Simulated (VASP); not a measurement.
# Li (R-3m) in VASP: further runs, part 2 of 2

VASP 6.6.1.

### Step 3. Single point, LDA

INCAR

```
SYSTEM = Li
PREC = Accurate
ENCUT = 520
EDIFF = 1E-7
ISMEAR = 0
SIGMA = 0.15
LREAL = .False.
LASPH = .True.
NELM = 100
ALGO = Normal
ISIF = 2
LWAVE = .False.
LCHARG = .False.
GGA = CA
NBANDS = 8
```

KPOINTS

```
regular mesh
0
Gamma
  22 22 22
  0 0 0
```

POSCAR

```
Li
1.0
   -1.9397884653      1.7550467067      1.7550467067
    1.7550467067     -1.9397884653      1.7550467067
    1.7550467067      1.7550467067     -1.9397884653
Li
1
Direct
    0.0000000000      0.0000000000      0.0000000000
```

Potentials or basis: VASP PAW LDA potentials, release 64 (Li_sv).

Started as:

```bash
> cat potpaw_LDA.64/Li_sv/POTCAR > POTCAR
> mpirun -np 1 vasp_std > vasp.out
```

OUTCAR:

```text
SYSTEM = Li
   PREC = Accurate
   ENCUT = 520
   EDIFF = 1E-7
   ISMEAR = 0
   LREAL = .False.
   LASPH = .True.
   NELM = 100
   ISIF = 2
   GGA = CA

 ion  position               nearest neighbor table
   1  0.000  0.000  0.000-

  LATTYP: Found a trigonal (rhomboedric) cell.
 ALAT       =     3.1501043118
 COS(alpha) =    -0.3757523646

  Lattice vectors:

 A1 = (  -1.9397884653,   1.7550467067,   1.7550467067)
 A2 = (   1.7550467067,  -1.9397884653,   1.7550467067)
 A3 = (   1.7550467067,   1.7550467067,  -1.9397884653)

Analysis of symmetry for initial positions (statically):
=====================================================================
 Subroutine PRICEL returns:
 Original cell was already a primitive cell.

 Routine SETGRP: Setting up the symmetry group for a
 trigonal (rhombohedral) supercell.

 Subroutine GETGRP returns: Found 12 space group operations
 (whereof 12 operations were pure point group operations)
 out of a pool of 12 trial point group operations.

The static configuration has the point symmetry D_3d.

Analysis of symmetry for dynamics (positions and initial velocities):
=====================================================================
 Subroutine PRICEL returns:
 Original cell was already a primitive cell.

 Routine SETGRP: Setting up the symmetry group for a
 trigonal (rhombohedral) supercell.

 Subroutine GETGRP returns: Found 12 space group operations
 (whereof 12 operations were pure point group operations)
 out of a pool of 12 trial point group operations.

The dynamic configuration has the point symmetry D_3d.

 Subroutine INISYM returns: Found 12 space group operations
 (whereof 12 operations are pure point group operations),
 and found     1 'primitive' translations

----------------------------------------------------------------------------------------

                                     Primitive cell

  volume of cell :      21.4375

  direct lattice vectors                    reciprocal lattice vectors
    -1.939788465  1.755046707  1.755046707     0.031840949  0.302489017  0.302489017
     1.755046707 -1.939788465  1.755046707     0.302489017  0.031840949  0.302489017
     1.755046707  1.755046707 -1.939788465     0.302489017  0.302489017  0.031840949

  length of vectors
     3.150104312  3.150104312  3.150104312     0.428967431  0.428967431  0.428967431

  position of ions in fractional coordinates (direct lattice)
     0.000000000  0.000000000  0.000000000

  ion indices of the primitive-cell ions
   primitive index   ion index
                 1           1

----------------------------------------------------------------------------------------

 KPOINTS: regular mesh

Automatic generation of k-mesh.
 Grid dimensions read from file:
 generate k-points for:   22   22   22

 Generating k-lattice:

  Cartesian coordinates                     Fractional coordinates (reciprocal lattice)
     0.001447316  0.013749501  0.013749501     0.045454545  0.000000000  0.000000000
     0.013749501  0.001447316  0.013749501     0.000000000  0.045454545  0.000000000
     0.013749501  0.013749501  0.001447316    -0.000000000 -0.000000000  0.045454545

  Length of vectors
     0.019498520  0.019498520  0.019498520

  Shift w.r.t. Gamma in fractional coordinates (k-lattice)
     0.000000000  0.000000000  0.000000000

 Subroutine IBZKPT returns following result:
 ===========================================

 Found   1024 irreducible k-points:

 Following reciprocal coordinates:
            Coordinates               Weight
  0.000000  0.000000  0.000000      1.000000
  0.045455 -0.000000 -0.000000      6.000000
  0.090909 -0.000000 -0.000000      6.000000
  0.136364  0.000000  0.000000      6.000000
  0.181818 -0.000000 -0.000000      6.000000
  0.227273  0.000000  0.000000      6.000000
[... 16 lines left out ...]
  0.500000  0.045455 -0.000000     12.000000
 -0.454545  0.045455 -0.000000     12.000000
 [... further k-points ...]
   k-points           NKPTS =   1024   k-points in BZ     NKDIM =   1024   number of bands    NBANDS=      8
   number of dos      NEDOS =    301   number of ions     NIONS =      1
   total plane-waves  NPLWV =  13824
   dimension x,y,z NGX =    24 NGY =   24 NGZ =   24
   dimension x,y,z NGXF=    48 NGYF=   48 NGZF=   48
   ions per type =               1
   NGX,Y,Z   is equivalent  to a cutoff of  12.67, 12.67, 12.67 a.u.
   NGXF,Y,Z  is equivalent  to a cutoff of  25.33, 25.33, 25.33 a.u.
 SYSTEM =  Li
   PREC   = accura    normal or accurate (medium, high low for compatibility)
   ISTART =      0    job   : 0-new  1-cont  2-samecut
   ICHARG =      2    charge: 1-file 2-atom 10-const
   ISPIN  =      1    spin polarized calculation?
   LNONCOLLINEAR =      F non collinear calculations
   LSORBIT =      F    spin-orbit coupling
   LASPH  =      T    aspherical Exc in radial PAW
   ENCUT  =  520.0 eV  38.22 Ry    6.18 a.u.   5.86  5.86  5.86*2*pi/ulx,y,z
   NELM   =    100;   NELMIN=  2; NELMDL= -5     # of ELM steps
   EDIFF  = 0.1E-06   stopping-criterion for ELM
   LREAL  =      F    real-space projection
   EDIFFG = 0.1E-05   stopping-criterion for IOM
   NSW    =      0    number of steps for IOM
   IBRION =     -1    ionic relax: 0-MD 1-quasi-New 2-CG
   NFREE  =      0    steps in history (QN), initial steepest desc. (CG)
   ISIF   =      2    stress and relaxation
   ISYM   =      2    0-nonsym 1-usesym 2-fastsym
   POTIM  = 0.5000    time-step for ionic-motion
   TEBEG  =    0.0;   TEEND  =   0.0 temperature during run
   PSTRESS=    0.0 pullay stress
   NELECT =       3.0000    total number of electrons
   NUPDOWN=      -1.0000    fix difference up-down
   EMIN   =  10.00;   EMAX   =-10.00  energy-range for DOS
   EFERMI =   0.00;   METHOD = LEGACY
   ISMEAR =     0;   SIGMA  =   0.15  broadening in eV -4-tet -1-fermi 0-gaus
   EFERMI_NEDOS =   21; number of points for ismear=-14 and -15
   IALGO  =     38    algorithm
   IMIX   =      4    mixing-type and parameters
     AMIX     =   0.40;   BMIX     =  1.00
     AMIX_MAG =   1.60;   BMIX_MAG =  1.00
  volume/ion in A,a.u.               =      21.44       144.67
  Fermi-wavevector in a.u.,A,eV,Ry     =   0.849944  1.606162  9.828924  0.722406
  Thomas-Fermi vector in A             =   1.965845
   LORBIT       =      0    0 simple, 1 ext, 2 COOP (PROOUT), +10 PAW based schemes
   GGA     = CA    functional components
   LHFCALC =     F    Hartree Fock is set to
   AEXX    =    0.0000 exact exchange contribution
   IVDW    =     0    specifies the selected vdW correction
   LEPSILON=     F    determine dielectric tensor
   LRPA    =     F    only Hartree local field effects (RPA)
 non-spin polarized calculation
 Gauss-broadening in eV      SIGMA  =   0.15
  energy-cutoff  :      520.00
  volume of cell :       21.44
 maximum number of plane-waves:       604
   NGX = 11   NGY = 11   NGZ = 11

 number of electron       2.9999998 magnetization

 Free energy of the ion-electron system (eV)
  ---------------------------------------------------
  ext. energy  EPLUGINS =         0.00000000
  ---------------------------------------------------
  free energy    TOTEN  =        -2.00544025 eV

  energy without entropy =       -1.99941474  energy(sigma->0) =       -2.00242749

 E-fermi :   0.4365     XC(G=0):  -7.0039

 val. band max:        0.4349666106   @ k =   0.4545   0.4091   0.0909
 cond. band min:       0.4407380079   @ k =   0.5000   0.2273  -0.0000
 fundamental gap:      0.0057713973
 Fermi energy:         0.4364878029

 k-point     1 :       0.0000    0.0000    0.0000
  band No.  band energies     occupation
      1     -45.3520      2.00000
      2      -2.9710      2.00000
      3      12.7739      0.00000
      4      12.7739      0.00000
      5      16.3341      0.00000
      6      17.2856      0.00000
      7      17.2856      0.00000
      8      18.2468      0.00000
[... 243 lines left out ...]
 k-point    24 :      -0.4545    0.0455   -0.0000
  band No.  band energies     occupation
      1     -45.3237      2.00000
      2       0.6427      0.05185
      3       5.1437      0.00000
      4       9.6256      0.00000
      5      10.8680      0.00000
      6      14.2673      0.00000
      7      16.2771      0.00000
      8      20.0504      0.00000

 [... further k-points ...]
[... 5 lines left out ...]
  --------------------------------------------------------------------------------------
  -------------------------------------------------------------------------------------
  Total       -0.2074804     -0.2074804     -0.2074804      0.2017077      0.2017077      0.2017077
  in kB      -15.5064892    -15.5064892    -15.5064892     15.0750523     15.0750523     15.0750523
  external PRESSURE =     -15.5064892 kB  Pullay stress =       0.0000000 kB

 VOLUME and BASIS-vectors are now :
 -----------------------------------------------------------------------------
  energy-cutoff  :      520.00
  volume of cell :       21.44
      direct lattice vectors                 reciprocal lattice vectors
    -1.939788465  1.755046707  1.755046707     0.031840949  0.302489017  0.302489017
     1.755046707 -1.939788465  1.755046707     0.302489017  0.031840949  0.302489017
     1.755046707  1.755046707 -1.939788465     0.302489017  0.302489017  0.031840949

 POSITION                                       TOTAL-FORCE (eV/Angst)
 -----------------------------------------------------------------------------------
      0.00000      0.00000      0.00000        -0.000000      0.000000      0.000000
 -----------------------------------------------------------------------------------
    total drift:                               -0.000000      0.000000     -0.000000

  FREE ENERGIE OF THE ION-ELECTRON SYSTEM (eV)
  ---------------------------------------------------
  free  energy   TOTEN  =        -2.0054402462 eV

  energy  without entropy=       -1.9994147380  energy(sigma->0) =       -2.00242749
```

Run time: 39 s. Hardware: 1 thread of Intel Xeon 6975P-C (Granite Rapids), shared host; peak memory 0.23 GiB.

What came out:

```
Free energy            : -2.0054 eV
Band gap on the k mesh : none (metal or under the smearing width)
```

Caveat: the cutoff is under 1.25 times the usual one of these potentials, so pressure, stress and relaxed cells hold a basis-set (Pulay) error.

### Step 4. Single point, LDA

INCAR

```
PREC = Accurate
ENCUT = 520
EDIFF = 1E-7
ISMEAR = 0
SIGMA = 0.15
LREAL = False
LASPH = True
NELM = 100
ALGO = Normal
ISIF = 2
LWAVE = False
LCHARG = True
LELF = True
LVHAR = True
NBANDS = 8
```

KPOINTS

```
Automatic mesh
0
Gamma
  22 22 22
```

POSCAR

```
Li
1.0
   -1.3473389156      1.7739095376      1.7739095376
    1.7739095376     -1.3473389156      1.7739095376
    1.7739095376      1.7739095376     -1.3473389156
Li
1
Direct
    0.0000000000      0.0000000000      0.0000000000
```

Potentials or basis: VASP PAW LDA potentials, release 64 (Li_sv).

Started as:

```bash
> cat potpaw_LDA.64/Li_sv/POTCAR > POTCAR
> mpirun -np 1 vasp_std > vasp.out
```

OUTCAR:

```text
PREC = Accurate
   ENCUT = 520
   EDIFF = 1E-7
   ISMEAR = 0
   LREAL = False
   LASPH = True
   NELM = 100
   ISIF = 2

 ion  position               nearest neighbor table
   1  0.000  0.000  0.000-

  LATTYP: Found a trigonal (rhomboedric) cell.
 ALAT       =     2.8476011393
 COS(alpha) =    -0.2014297013

  Lattice vectors:

 A1 = (  -1.3473389156,   1.7739095376,   1.7739095376)
 A2 = (   1.7739095376,  -1.3473389156,   1.7739095376)
 A3 = (   1.7739095376,   1.7739095376,  -1.3473389156)

Analysis of symmetry for initial positions (statically):
[... 435 lines left out ...]
      1     -45.4138      2.00000
      2      -0.2394      2.00000
      3       2.9915      0.00000
      4      12.2375      0.00000
      5      13.2197      0.00000
      6      15.7921      0.00000
      7      18.1865      0.00000
      8      21.8096      0.00000

 [... further k-points ...]
[... 5 lines left out ...]
  --------------------------------------------------------------------------------------
  -------------------------------------------------------------------------------------
  Total       -0.2062389     -0.2062389     -0.2062389     -0.1241623     -0.1241623     -0.1241623
  in kB      -15.4137063    -15.4137063    -15.4137063     -9.2795320     -9.2795320     -9.2795320
  external PRESSURE =     -15.4137063 kB  Pullay stress =       0.0000000 kB

 VOLUME and BASIS-vectors are now :
 -----------------------------------------------------------------------------
  energy-cutoff  :      520.00
  volume of cell :       21.44
      direct lattice vectors                 reciprocal lattice vectors
    -1.347338916  1.773909538  1.773909538    -0.062107657  0.258276963  0.258276963
     1.773909538 -1.347338916  1.773909538     0.258276963 -0.062107657  0.258276963
     1.773909538  1.773909538 -1.347338916     0.258276963  0.258276963 -0.062107657

 POSITION                                       TOTAL-FORCE (eV/Angst)
 -----------------------------------------------------------------------------------
      0.00000      0.00000      0.00000        -0.000000      0.000000     -0.000000
 -----------------------------------------------------------------------------------
    total drift:                               -0.000000      0.000000     -0.000000

  FREE ENERGIE OF THE ION-ELECTRON SYSTEM (eV)
  ---------------------------------------------------
  free  energy   TOTEN  =        -1.9732970483 eV

  energy  without entropy=       -1.9683845696  energy(sigma->0) =       -1.97084081
```

Run time: 43 s. Hardware: 1 thread of Intel Xeon 6975P-C (Granite Rapids), shared host; peak memory 0.23 GiB.

What came out:

```
Free energy            : -1.9733 eV
Band gap on the k mesh : none (metal or under the smearing width)
```

Caveat: the cutoff is under 1.25 times the usual one of these potentials, so pressure, stress and relaxed cells hold a basis-set (Pulay) error.
